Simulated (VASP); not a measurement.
# NaMgF3 (Pm-3m) in VASP: a series of runs

One crystal, NaMgF3, is run at these levels: PBEsol; tasks: single point.

Program: VASP 6.6.1. These are calculated values, not measurements. Logs are shortened: lines on timing, memory, paths and dates and some standing lists are left out, and cuts for length are marked.

## Step 1: The structure

The structure is cubic, space group Pm-3m (No. 221). The conventional cell has a = 3.951 Å, b = 3.951 Å, c = 3.951 Å, α = 90.00°, β = 90.00°, γ = 90.00°. Around Na (site symmetry m-3m) lie 12 F at 2.79 Å. Mg (site symmetry m-3m) has 6 F at 1.98 Å as nearest neighbours. Around F (site symmetry 4/mmm) lie 2 Mg at 1.98 Å.

The cell comes from a database or a generator and needn't be the stable form of this composition.

## Step 2: Single point, PBEsol

The input, INCAR:

```
SYSTEM = NaMgF3
  ALGO = Fast
  EDIFF = 1E-6
  ENCUT = 520
  GGA = PS
  ISIF = 2
  ISMEAR = 0
  LASPH = .TRUE.
  LCHARG = .FALSE.
  LREAL = .FALSE.
  LWAVE = .FALSE.
  NBANDS = 23
  NELM = 100
  PREC = Accurate
  SIGMA = 0.05
```

The input, KPOINTS:

```
k-points
0
G
  6 6 6
  0 0 0
```

The input, POSCAR:

```
NaMgF3
1.0
    3.9508390000      0.0000000000      0.0000000000
    0.0000000000      3.9508390000      0.0000000000
    0.0000000000      0.0000000000      3.9508390000
Na Mg F
1 1 3
Direct
    0.0000000000      0.0000000000      0.0000000000
    0.5000000000      0.5000000000      0.5000000000
    0.5000000000      0.5000000000      0.0000000000
    0.5000000000      0.0000000000      0.5000000000
    0.0000000000      0.5000000000      0.5000000000
```

Potentials or basis: VASP PAW PBE potentials, release 64 (Na_pv, Mg, F).

Started as:

```bash
> cat potpaw_PBE.64/Na_pv/POTCAR potpaw_PBE.64/Mg/POTCAR potpaw_PBE.64/F/POTCAR > POTCAR
> mpirun -np 1 vasp_std > vasp.out
```

OUTCAR:

```text
SYSTEM = NaMgF3
   EDIFF = 1E-6
   ENCUT = 520
   GGA = PS
   ISIF = 2
   ISMEAR = 0
   LASPH = .TRUE.
   LREAL = .FALSE.
   NELM = 100
   PREC = Accurate

 ion  position               nearest neighbor table
   1  0.000  0.000  0.000-
   2  0.500  0.500  0.500-   3 1.98   4 1.98   5 1.98   3 1.98   4 1.98   5 1.98
   3  0.500  0.500  0.000-   2 1.98   2 1.98
   4  0.500  0.000  0.500-   2 1.98   2 1.98
   5  0.000  0.500  0.500-   2 1.98   2 1.98

  LATTYP: Found a simple cubic cell.
 ALAT       =     3.9508390000

  Lattice vectors:

 A1 = (   3.9508390000,   0.0000000000,   0.0000000000)
 A2 = (   0.0000000000,   3.9508390000,   0.0000000000)
 A3 = (   0.0000000000,   0.0000000000,   3.9508390000)

Analysis of symmetry for initial positions (statically):
=====================================================================
 Subroutine PRICEL returns:
 Original cell was already a primitive cell.

 Routine SETGRP: Setting up the symmetry group for a
 simple cubic supercell.

 Subroutine GETGRP returns: Found 48 space group operations
 (whereof 48 operations were pure point group operations)
 out of a pool of 48 trial point group operations.

The static configuration has the point symmetry O_h .

Analysis of symmetry for dynamics (positions and initial velocities):
=====================================================================
 Subroutine PRICEL returns:
 Original cell was already a primitive cell.

 Routine SETGRP: Setting up the symmetry group for a
 simple cubic supercell.

 Subroutine GETGRP returns: Found 48 space group operations
 (whereof 48 operations were pure point group operations)
 out of a pool of 48 trial point group operations.

The dynamic configuration has the point symmetry O_h .

 Subroutine INISYM returns: Found 48 space group operations
 (whereof 48 operations are pure point group operations),
 and found     1 'primitive' translations

----------------------------------------------------------------------------------------

                                     Primitive cell

  volume of cell :      61.6692

  direct lattice vectors                    reciprocal lattice vectors
     3.950839000  0.000000000  0.000000000     0.253110795  0.000000000  0.000000000
     0.000000000  3.950839000  0.000000000     0.000000000  0.253110795  0.000000000
     0.000000000  0.000000000  3.950839000     0.000000000  0.000000000  0.253110795

  length of vectors
     3.950839000  3.950839000  3.950839000     0.253110795  0.253110795  0.253110795

  position of ions in fractional coordinates (direct lattice)
     0.000000000  0.000000000  0.000000000
     0.500000000  0.500000000  0.500000000
     0.500000000  0.500000000  0.000000000
     0.500000000  0.000000000  0.500000000
     0.000000000  0.500000000  0.500000000

  ion indices of the primitive-cell ions
   primitive index   ion index
                 1           1
                 2           2
                 3           3
                 4           4
                 5           5

----------------------------------------------------------------------------------------

 KPOINTS: k-points

Automatic generation of k-mesh.
 Grid dimensions read from file:
 generate k-points for:    6    6    6

 Generating k-lattice:

  Cartesian coordinates                     Fractional coordinates (reciprocal lattice)
     0.042185132  0.000000000  0.000000000     0.166666667  0.000000000  0.000000000
     0.000000000  0.042185132  0.000000000     0.000000000  0.166666667  0.000000000
     0.000000000  0.000000000  0.042185132     0.000000000  0.000000000  0.166666667

  Length of vectors
     0.042185132  0.042185132  0.042185132

  Shift w.r.t. Gamma in fractional coordinates (k-lattice)
     0.000000000  0.000000000  0.000000000

 Subroutine IBZKPT returns following result:
 ===========================================

 Found     20 irreducible k-points:

 Following reciprocal coordinates:
            Coordinates               Weight
  0.000000  0.000000  0.000000      1.000000
  0.166667  0.000000  0.000000      6.000000
  0.333333  0.000000  0.000000      6.000000
  0.500000  0.000000  0.000000      3.000000
  0.166667  0.166667  0.000000     12.000000
  0.333333  0.166667  0.000000     24.000000
[... 12 lines left out ...]
  0.500000  0.500000  0.333333      6.000000
  0.500000  0.500000  0.500000      1.000000
   k-points           NKPTS =     20   k-points in BZ     NKDIM =     20   number of bands    NBANDS=     23
   number of dos      NEDOS =    301   number of ions     NIONS =      5
   total plane-waves  NPLWV =  27000
   dimension x,y,z NGX =    30 NGY =   30 NGZ =   30
   dimension x,y,z NGXF=    60 NGYF=   60 NGZF=   60
   ions per type =               1   1   3
   NGX,Y,Z   is equivalent  to a cutoff of  12.62, 12.62, 12.62 a.u.
   NGXF,Y,Z  is equivalent  to a cutoff of  25.25, 25.25, 25.25 a.u.
 SYSTEM =  NaMgF3
   PREC   = accura    normal or accurate (medium, high low for compatibility)
   ISTART =      0    job   : 0-new  1-cont  2-samecut
   ICHARG =      2    charge: 1-file 2-atom 10-const
   ISPIN  =      1    spin polarized calculation?
   LNONCOLLINEAR =      F non collinear calculations
   LSORBIT =      F    spin-orbit coupling
   LASPH  =      T    aspherical Exc in radial PAW
   ENCUT  =  520.0 eV  38.22 Ry    6.18 a.u.   7.35  7.35  7.35*2*pi/ulx,y,z
   NELM   =    100;   NELMIN=  2; NELMDL= -5     # of ELM steps
   EDIFF  = 0.1E-05   stopping-criterion for ELM
   LREAL  =      F    real-space projection
   EDIFFG = 0.1E-04   stopping-criterion for IOM
   NSW    =      0    number of steps for IOM
   IBRION =     -1    ionic relax: 0-MD 1-quasi-New 2-CG
   NFREE  =      0    steps in history (QN), initial steepest desc. (CG)
   ISIF   =      2    stress and relaxation
   ISYM   =      2    0-nonsym 1-usesym 2-fastsym
   POTIM  = 0.5000    time-step for ionic-motion
   TEBEG  =    0.0;   TEEND  =   0.0 temperature during run
   PSTRESS=    0.0 pullay stress
   NELECT =      30.0000    total number of electrons
   NUPDOWN=      -1.0000    fix difference up-down
   EMIN   =  10.00;   EMAX   =-10.00  energy-range for DOS
   EFERMI =   0.00;   METHOD = LEGACY
   ISMEAR =     0;   SIGMA  =   0.05  broadening in eV -4-tet -1-fermi 0-gaus
   EFERMI_NEDOS =   21; number of points for ismear=-14 and -15
   IALGO  =     68    algorithm
   IMIX   =      4    mixing-type and parameters
     AMIX     =   0.40;   BMIX     =  1.00
     AMIX_MAG =   1.60;   BMIX_MAG =  1.00
  volume/ion in A,a.u.               =      12.33        83.23
  Fermi-wavevector in a.u.,A,eV,Ry     =   1.287536  2.433090 22.555030  1.657748
  Thomas-Fermi vector in A             =   2.419544
   LORBIT       =      0    0 simple, 1 ext, 2 COOP (PROOUT), +10 PAW based schemes
   GGA     = PS    functional components
   LHFCALC =     F    Hartree Fock is set to
   AEXX    =    0.0000 exact exchange contribution
   IVDW    =     0    specifies the selected vdW correction
   LEPSILON=     F    determine dielectric tensor
   LRPA    =     F    only Hartree local field effects (RPA)
 non-spin polarized calculation
 RMM-DIIS sequential band-by-band and
 Gauss-broadening in eV      SIGMA  =   0.05
  energy-cutoff  :      520.00
  volume of cell :       61.67
 maximum number of plane-waves:      1675
 NGX is ok and might be reduce to    30
   NGX = 15   NGY = 15   NGZ = 15

 number of electron      29.9999971 magnetization

 Free energy of the ion-electron system (eV)
  ---------------------------------------------------
  ext. energy  EPLUGINS =         0.00000000
  ---------------------------------------------------
  free energy    TOTEN  =       -25.00097837 eV

  energy without entropy =      -25.00097837  energy(sigma->0) =      -25.00097837

 E-fermi :  -1.5288     XC(G=0):  -9.3466

 val. band max:       -1.7457146398   @ k =   0.5000   0.5000   0.5000
 cond. band min:       4.0777766822   @ k =   0.0000   0.0000   0.0000
 fundamental gap:      5.8234913220
 Fermi energy:        -1.5288011040

 k-point     1 :       0.0000    0.0000    0.0000
  band No.  band energies     occupation
      1     -21.9058      2.00000
      2     -21.8178      2.00000
      3     -21.8178      2.00000
      4     -21.8178      2.00000
      5     -21.1334      2.00000
      6     -21.1334      2.00000
[... 15 lines left out ...]
     22      13.5035      0.00000
     23      14.2891      0.00000

 k-point     2 :       0.1667    0.0000    0.0000
  band No.  band energies     occupation
      1     -21.9403      2.00000
      2     -21.8175      2.00000
      3     -21.8175      2.00000
      4     -21.7431      2.00000
      5     -21.1651      2.00000
      6     -21.1319      2.00000
[... 15 lines left out ...]
     22      14.4459      0.00000
     23      14.4854      0.00000

 k-point     3 :       0.3333    0.0000    0.0000
  band No.  band energies     occupation
      1     -21.9754      2.00000
      2     -21.8167      2.00000
      3     -21.8167      2.00000
      4     -21.5993      2.00000
      5     -21.2558      2.00000
      6     -21.1276      2.00000
[... 15 lines left out ...]
     22      14.6374      0.00000
     23      14.6374      0.00000
[... 391 lines left out ...]
 k-point    19 :       0.5000    0.5000    0.3333
  band No.  band energies     occupation
      1     -21.8405      2.00000
      2     -21.8405      2.00000
      3     -21.8238      2.00000
      4     -21.3419      2.00000
      5     -21.3151      2.00000
      6     -21.3151      2.00000
[... 15 lines left out ...]
     22      12.3365      0.00000
     23      13.9943      0.00000

 k-point    20 :       0.5000    0.5000    0.5000
  band No.  band energies     occupation
      1     -21.8267      2.00000
      2     -21.8267      2.00000
      3     -21.8267      2.00000
      4     -21.3269      2.00000
      5     -21.3269      2.00000
      6     -21.3269      2.00000
[... 15 lines left out ...]
     22      11.2480      0.00000
     23      13.7953      0.00000

------------------------ aborting loop because EDIFF is reached ----------------------------------------

  FORCE on cell =-STRESS in cart. coord.  units (eV):
  Direction    XX          YY          ZZ          XY          YZ          ZX
  --------------------------------------------------------------------------------------
  -------------------------------------------------------------------------------------
  Total       -1.0636858     -1.0636858     -1.0636858      0.0000000      0.0000000     -0.0000000
  in kB      -27.6347768    -27.6347768    -27.6347768      0.0000000      0.0000000     -0.0000000
  external PRESSURE =     -27.6347768 kB  Pullay stress =       0.0000000 kB

 VOLUME and BASIS-vectors are now :
 -----------------------------------------------------------------------------
  energy-cutoff  :      520.00
  volume of cell :       61.67
      direct lattice vectors                 reciprocal lattice vectors
     3.950839000  0.000000000  0.000000000     0.253110795  0.000000000  0.000000000
     0.000000000  3.950839000  0.000000000     0.000000000  0.253110795  0.000000000
     0.000000000  0.000000000  3.950839000     0.000000000  0.000000000  0.253110795

 POSITION                                       TOTAL-FORCE (eV/Angst)
 -----------------------------------------------------------------------------------
      0.00000      0.00000      0.00000         0.000000      0.000000      0.000000
      1.97542      1.97542      1.97542         0.000000      0.000000      0.000000
      1.97542      1.97542      0.00000         0.000000      0.000000      0.000000
      1.97542      0.00000      1.97542         0.000000      0.000000      0.000000
      0.00000      1.97542      1.97542         0.000000      0.000000      0.000000
 -----------------------------------------------------------------------------------
    total drift:                                0.000000      0.000000     -0.000000

  FREE ENERGIE OF THE ION-ELECTRON SYSTEM (eV)
  ---------------------------------------------------
  free  energy   TOTEN  =       -25.0009783715 eV

  energy  without entropy=      -25.0009783715  energy(sigma->0) =      -25.00097837
```

Wall time 39 s (1 thread of Intel Xeon Platinum 8259CL at 2.50GHz (Skylake/Cascade Lake), shared host); peak memory 0.17 GiB.

Results:

| Item | Value |
| --- | --- |
| Free energy | -25.0010 eV |
| Pressure | -2.8 GPa |
| Band gap on the k mesh | 5.82 eV, indirect (least direct gap 6.27 eV) |

Caveat: the PAW data sets were made with another functional, which shifts forces and pressure a little. As with any semilocal functional, this PBEsol gap is likely too small.

## Step 3: Single point, PBEsol

The input, INCAR:

```
PREC     = Accurate       # precision mode
ENCUT    = 520            # plane-wave cutoff, eV
EDIFF    = 1E-6           # SCF threshold, eV
ISMEAR   = 0              # smearing method
SIGMA    = 0.05           # smearing width, eV
LREAL    = False          # projectors in reciprocal space
LASPH    = True           # aspherical terms in the spheres
NELM     = 100            # most SCF steps
ALGO     = Fast           # electronic algorithm
ISIF     = 2              # what is computed and relaxed
LWAVE    = False          # write WAVECAR
LCHARG   = False          # write CHGCAR
GGA      = PS             # functional
NBANDS   = 23             # bands
```

The input, KPOINTS:

```
regular mesh
0
Gamma
  6 6 6
```

POSCAR is that of step 2.

Potentials or basis: VASP PAW PBE potentials, release 64 (Na_pv, Mg, F).

Started as:

```bash
> cat potpaw_PBE.64/Na_pv/POTCAR potpaw_PBE.64/Mg/POTCAR potpaw_PBE.64/F/POTCAR > POTCAR
> mpirun -np 1 vasp_std > vasp.out
```

It took 44 s on 1 thread of Intel Xeon Platinum 8259CL at 2.50GHz (Skylake/Cascade Lake), shared host; peak memory 0.17 GiB.

Results (log left out):

```yaml
Free_energy: -25.0010 eV
Pressure: -2.8 GPa
Band_gap_on_the_k_mesh: 5.82 eV, indirect (least direct gap 6.27 eV)
```

Levels at points of the mesh, in eV from the valence-band top:
| k point | band 13 | band 14 | band 15 | band 16 | band 17 | band 18 |
| --- | --- | --- | --- | --- | --- | --- |
| (0.00, 0.00, 0.00) | -0.44 | -0.44 | -0.44 | 5.82 | 13.14 | 13.35 |
| (0.50, 0.00, 0.00) | -0.84 | -0.52 | -0.52 | 8.80 | 9.15 | 14.69 |
| (0.50, 0.50, 0.00) | -1.02 | -1.02 | -0.01 | 10.40 | 10.95 | 10.95 |
| (0.50, 0.50, 0.50) | 0.00 | 0.00 | 0.00 | 10.23 | 12.64 | 12.64 |

Caveat: the PAW data sets were made with another functional, which shifts forces and pressure a little. PBEsol gaps usually lie below the measured ones, often by a third to a half.
